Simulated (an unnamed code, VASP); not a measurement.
# Cross-check of Ga2O3 between VASP and the unnamed code, part 2 of 2

Aim: how closely do two programs agree when they are given the same cell, functional and k mesh? The cell is taken from a series of runs on this material, whose earlier steps may have relaxed, scaled, displaced or heated it; both programs get it as it stands.

VASP 6.6.1 and the unnamed code.

So far: Starting point; VASP: relaxation of cell and atoms, PBEsol.

## (3) the unnamed code: relaxation of cell and atoms, PBEsol

Level of this step: the unnamed code beside VASP: Kohn-Sham DFT, plane waves, PBEsol (unnamed code).

The unnamed code runs on its PAW soft_1 files.

The same cell, functional and mesh now go to the unnamed code.

The input, input.yaml:

```yaml
crystal:
  lattice:
    - [1.394416882, -4.6378513661, 0.0]
    - [1.394416882, 4.6378513661, 0.0]
    - [0.0, 0.0, 7.1500988873]
  atoms:
    - { symbol: Ga, position: [0.2483600137, 0.7516399863, 0.75] }
    - { symbol: Ga, position: [0.7516399863, 0.2483600137, 0.25] }
    - { symbol: Ga, position: [0.0, 0.0, 0.0] }
    - { symbol: Ga, position: [0.0, 0.0, 0.5] }
    - { symbol: O, position: [0.361811124, 0.638188876, 0.4257830861] }
    - { symbol: O, position: [0.638188876, 0.361811124, 0.5742169139] }
    - { symbol: O, position: [0.638188876, 0.361811124, 0.9257830861] }
    - { symbol: O, position: [0.361811124, 0.638188876, 0.0742169139] }
    - { symbol: O, position: [0.1053243998, 0.8946756002, 0.25] }
    - { symbol: O, position: [0.8946756002, 0.1053243998, 0.75] }
kpoints:
  mp_grid: { grid: [8, 8, 4] }
hamiltonian:
  xc: pbesol
  pseudopotentials: { kind: paw, paw: { folder: soft_1 }, xc_functional: pbe }
scf:
  occupations: { method: fixed }
output:
  forces: true
  stress: true
  eigenvalues: true
basis:
  ecutwfc: 600.0
relax:
  adjacent_minimum: "off"
  f_tol: 0.001
  max_steps: 60
  cell: { stress_tol: 0.01 }
```

Started as:

```console
$ dft run input.yaml --threads 8 --pin off --max-ram 16384MiB --backend cpu --events-out ev --progress --plain --runs-dir out
```

Numbers of over 12 decimals in the logs are rounded to 6 here.

Output:

```text
Engine: dft, aarch64-unknown-linux-gnu
Pseudopotentials: kind: paw
Pseudopotential: Ga, paw, valence charge 13, recommended cutoff 420 eV (normal), soft_1/Ga.paw
Pseudopotential: O, paw, valence charge 6, recommended cutoff 420 eV (normal), soft_1/O.paw
Functional definition: PBEsol
  exchange = pbesol_x
  correlation = pbesol_c
Crystal: 10 atoms, lattice volume = 92.481 Å³
Basis set: ecut = 600 eV, 3091 PW (Γ), exchange–correlation on 80×80×120 points (8 copies of the dense FFT grid, shifted against one another)
Bands: 54, of which v1, the nominal top of the filled ones, is band 44 counted from 1 (43 counted from 0)
Symmetry: 8 space group operations
Space group: Cmcm (ITA 63), of the structure as read, at distance tolerance 4.5e-5 Å
k-points: 63 of 256
Non-local potential: Ga, projectors of the file, l = 0: 2, l = 1: 2, l = 2: 3, l = 3: 1
Non-local potential: O, projectors of the file, l = 0: 2, l = 1: 2, l = 2: 1
PAW form: soft (Blöchl's): semilocal exchange-correlation on the pseudo side does not see the compensation charge
PAW frozen core: Ga, regenerated for the run's functional, and the local potential with it (the file was generated under x = pbe(κ = 0.804, μ = 0.219515), c = pbe(β = 0.066725))
PAW frozen core: O, regenerated for the run's functional, and the local potential with it (the file was generated under x = pbe(κ = 0.804, μ = 0.219515), c = pbe(β = 0.066725))
PAW one-centre angular grid: Ga, 590 points (default); XC on 64 Gauss nodes
PAW one-centre angular grid: O, 110 points (default); XC on 64 Gauss nodes
Initial density: superposition of atomic densities (chi_scale 0.1, normalization cell, long waves kept (reshape's long-wave potential 0.01 eV rms))
Initial wavefunctions: pseudopotential atomic-orbital guess
Functional: x = pbesol(κ = 0.804, μ = 0.123457), c = pbesol(β = 0.046)
SCF iter   1: F=—  HF=-18341.351525 eV  |F-HF|=—  |Δ(HF+E_count)|=         —  Δρ=1.23e-1  dr2=5.55e0  ethr=3.10e-3  ⟨swp⟩=4.2  Hψ=10053  notcnv=0  defer=394
preconditioner: auto → Resta (q_TF=auto, 2.706 Å⁻¹)  ε∞=4.7  [insulator: Δε(μ)=1.784 eV  Ē_g=18.735 eV  n_scr=28 (ndim 8)  ℏωp=36.2 eV  f_vac=0.000  ε∞_Penn≈4.7]
SCF iter   2: F=—  HF=-18339.948626 eV  |F-HF|=—  |Δ(HF+E_count)|=    1.40e0  Δρ=5.80e-2  dr2=1.25e0  ethr=3.10e-3  ⟨swp⟩=2.0  Hψ=6519  notcnv=0  defer=475
SCF iter   3: F=—  HF=-18339.444880 eV  |F-HF|=—  |Δ(HF+E_count)|=   5.04e-1  Δρ=1.38e-2  dr2=1.10e-1  ethr=1.42e-3  ⟨swp⟩=2.0  Hψ=5598  notcnv=0  defer=499
SCF iter   4: F=—  HF=-18339.359818 eV  |F-HF|=—  |Δ(HF+E_count)|=   8.51e-2  Δρ=3.99e-3  dr2=9.80e-3  ethr=1.25e-4  ⟨swp⟩=2.0  Hψ=5738  notcnv=0  defer=504
SCF iter   5: F=—  HF=-18339.372147 eV  |F-HF|=—  |Δ(HF+E_count)|=   1.23e-2  Δρ=2.34e-3  dr2=2.99e-3  ethr=1.11e-5  ⟨swp⟩=2.0  Hψ=5919  notcnv=0  defer=504
SCF iter   6: F=—  HF=-18339.372827 eV  |F-HF|=—  |Δ(HF+E_count)|=   6.80e-4  Δρ=3.84e-4  dr2=1.04e-4  ethr=3.40e-6  ⟨swp⟩=2.0  Hψ=5703  notcnv=0  defer=504
SCF iter   7: F=—  HF=-18339.372907 eV  |F-HF|=—  |Δ(HF+E_count)|=   7.97e-5  Δρ=1.10e-4  dr2=1.04e-5  ethr=1.19e-7  ⟨swp⟩=2.0  Hψ=5854  notcnv=0  defer=320
SCF iter   8: F=—  HF=-18339.372879 eV  |F-HF|=—  |Δ(HF+E_count)|=   2.80e-5  Δρ=1.02e-4  dr2=7.16e-6  ethr=1.19e-8  ⟨swp⟩=2.0  Hψ=6165  notcnv=0  defer=319
SCF iter   9: F=—  HF=-18339.372877 eV  |F-HF|=—  |Δ(HF+E_count)|=   2.05e-6  Δρ=1.41e-5  dr2=1.65e-7  ethr=8.13e-9  ⟨swp⟩=2.0  Hψ=5488  notcnv=0  defer=319
SCF iter  10: F=-18339.372877 eV  HF=-18339.372877 eV  |F-HF|=3.34e-9  |Δ(HF+E_count)|=   1.60e-8  Δρ=3.26e-6  dr2=7.59e-9  ethr=1.14e-10  ⟨swp⟩=10.7  Hψ=16139  notcnv=0
SCF 1 converged in 10 iterations: F = -18339.372877 eV  dr2 = 7.59e-9
  greatest PAW one-centre occupation: 0.998 electrons in one spin orbital (limit 2), on the Ga atom at site 3 (counted from 0), in its partial waves of l = 2
relax step   1: F+E_penalty+E_count = -18339.37287707 eV  Δ(F+E_penalty+E_count) = +0.000e0 eV  max|allowed force component| = 1.702e-3 eV/Å  Δτ_max = 0.0000 Å  P = -0.002 GPa  Ω = 92.481 Å³  (10 SCF iters, dr2 threshold 1.00e-7 eV, accepted)
[...]
relax step   3: F+E_penalty+E_count = -18339.37287941 eV  Δ(F+E_penalty+E_count) = -1.335e-6 eV  max|allowed force component| = 3.233e-4 eV/Å  Δτ_max = 0.0003 Å  P = -0.000 GPa  Ω = 92.477 Å³  energy of the carried Pulay correction = +2.993e-7 eV  (6 SCF iters, dr2 threshold 1.49e-10 eV, accepted)
[...]
relax step   4: F+E_penalty+E_count = -18339.37287879 eV  Δ(F+E_penalty+E_count) = +6.132e-7 eV  max|allowed force component| = 3.279e-4 eV/Å  Δτ_max = 0.0000 Å  P = -0.000 GPa  Ω = 92.477 Å³  stress off target by 6.46e-3 GPa  SCF on the basis re-selected at this cell (its energy is not comparable with the rows above)  (4 SCF iters)
basis re-selected at this cell: Δ(F+E_penalty+E_count) = +6.132e-7 eV, ΔP = -0.000 GPa vs the last step (what re-selecting the basis moved, of the pressure what is left beyond the Pulay correction that the steps carried, after the strain that the cell walked since its last selection, with what the two solves' SCF thresholds leave and, on support functions, any second-order correction that the steps lacked; it is no m [...]
SCF converged after 4 iterations
Free energy (F): -18339.372879 eV
Harris-Foulkes:  -18339.372879 eV  (|F-HF|=7.28e-12)
Internal energy: -18339.372879 eV  (E = F + TS)
E sigma→0 (E₀):  -18339.372879 eV
Fermi energy:    10.479614 eV
--- Per-component energies (eV) ---
  E_band       = 57.053555
  E_kinetic    = 1461.825491
  E_local      = -5913.325059  (includes V_loc(G=0)·N_el)
  E_nonlocal   = -24.510938
  E_hartree    = 3629.851444
  E_xc         = -670.848147
  E_vxc        = -764.316301  (∫ρ·V_xc dr)
  E_paw        = -8792.685666  (= ΣΔE_a)
  E_vpaw       = -1962.323636  (= ΣTr[D̂ρ^β])
  E_aug_tail   = 0.001104  (compensation charges beyond the density's cutoff)
  E_ewald      = -8033.344751
  E_core_change = 3.663644  (= ΣΔE_core)
  E_smearing   = -0.000000  (= −TS)
  E_closure    = 0.000000  (closes the sum)
  Σ components = -18339.372879   (vs F -18339.372879, Δ=0.00e0)
--- Forces (eV/Å), atoms counted from 1 ---
  atom   1  Ga    -0.00000000     0.00032787     0.00000000
  atom   2  Ga     0.00000000    -0.00032787    -0.00000000
  atom   3  Ga     0.00000000     0.00000000     0.00000000
  atom   4  Ga     0.00000000     0.00000000     0.00000000
  atom   5  O     -0.00000000     0.00022661     0.00002248
  atom   6  O      0.00000000    -0.00022661    -0.00002248
  atom   7  O      0.00000000    -0.00022661     0.00002248
  atom   8  O     -0.00000000     0.00022661    -0.00002248
  atom   9  O      0.00000000    -0.00011408    -0.00000000
  atom  10  O     -0.00000000     0.00011408     0.00000000
  max |Σ_I F_I| component: 1.52e-18 eV/Å
--- Stress (GPa, compression-positive) ---
        0.001819      -0.000000       0.000000
       -0.000000       0.003769      -0.000000
        0.000000      -0.000000      -0.006464
  P = ⅓ Tr σ = -0.0003 GPa (-0.003 kbar)
--- Band table (eV; the first three rows and the last of 63) ---
  k-point 0: bands = [... 40 lower, 9.5528, 9.5967, 9.9318, 10.4383, 11.9680, 14.7754, 16.6521, 17.9179, ... 6 higher]
  k-point 1: bands = [... 40 lower, 9.5421, 9.5867, 9.6195, 9.9108, 12.6998, 14.6021, 16.6072, 17.8769, ... 6 higher]
  k-point 2: bands = [... 40 lower, 9.5904, 9.5904, 9.6053, 9.6053, 13.8197, 13.8197, 17.0631, 17.0631, ... 6 higher]
  k-point 62: bands = [... 40 lower, 9.6854, 9.6854, 9.8098, 9.8098, 14.9554, 14.9554, 16.2244, 16.2244, ... 6 higher]
--- Relaxed structure (3 steps of the walk, 3 accepted, 1 SCFs on fresh bases) ---
  F+E_penalty+E_count = -18339.37287879 eV   max|allowed force component| = 3.279e-4 eV/Å   (the final SCF, on the basis selected at the relaxed cell)
  cell:  # Å, volume = 92.4775 Å³
    - [1.394506, -4.637843, 0]
    - [1.394506, 4.637843, 0]
    - [0, 0, 7.149397]
  atoms:
    - { symbol: Ga, position: [0.248398, 0.751602, 0.750000] }
    - { symbol: Ga, position: [0.751602, 0.248398, 0.250000] }
    - { symbol: Ga, position: [0, 0, 0] }
    - { symbol: Ga, position: [0, 0, 0.500000] }
    - { symbol: O, position: [0.361810, 0.638190, 0.425809] }
    - { symbol: O, position: [0.638190, 0.361810, 0.574191] }
    - { symbol: O, position: [0.638190, 0.361810, 0.925809] }
    - { symbol: O, position: [0.361810, 0.638190, 0.074191] }
    - { symbol: O, position: [0.105298, 0.894702, 0.250000] }
    - { symbol: O, position: [0.894702, 0.105298, 0.750000] }
```

It took 19 s on 8 threads of Arm Neoverse V1, shared host; peak memory 0.97 GiB.

Reading the cycles: dr2 is the Hartree energy of the density residual (eV), the measure of convergence; HF is the Harris–Foulkes estimate of the energy, which meets the free energy F at convergence.

## (4) Side by side

Known differences besides the potentials themselves: fixed occupations in the unnamed code, narrow Gaussian smearing in VASP; the unnamed code makes its cores anew for this functional, VASP keeps those of its PBE data sets; the unnamed code adds a Pulay correction to the stress that steers its cell, VASP none. Total energies have different zeros and are not compared.

Compared:

| quantity | unnamed code | VASP | difference |
| --- | --- | --- | --- |
| volume (Å³) | 92.48 | 92.61 | -0.14 % |
| edge a after relaxation, in the typed setting (Å) | 4.843 | 4.848 | -0.11 % |
| edge c after relaxation, in the typed setting (Å) | 7.149 | 7.143 | +0.09 % |

## (5) Results

| Item | Value |
| --- | --- |
| difference in volume (relaxation of cell and atoms, PBEsol) | -0.14 % |

What this shows: The difference in volume is -0.14 % (relaxation of cell and atoms, PBEsol), within the 1.2 % picked in this series as the mark of a large difference, as far as the stopping tolerances let one tell. 1 further pair of this series is not shown here. How closely two codes agree says nothing of how well the functional describes the real material.

[Lines on the potential files, build, host, timing and source positions are cut from VASP's logs without a mark.]

[Logs are printed without paths, hosts, clocks, repeated set-up lines and the standing remarks that a program may print on its own settings, such as how far it seeks lower states.]

[Hosts, paths, dates, database ids (printed as entryN), source tags and the programs' standing remarks are cut or masked in the printed files.]

[VASP runs that did not converge can be left out without a line of their own.]
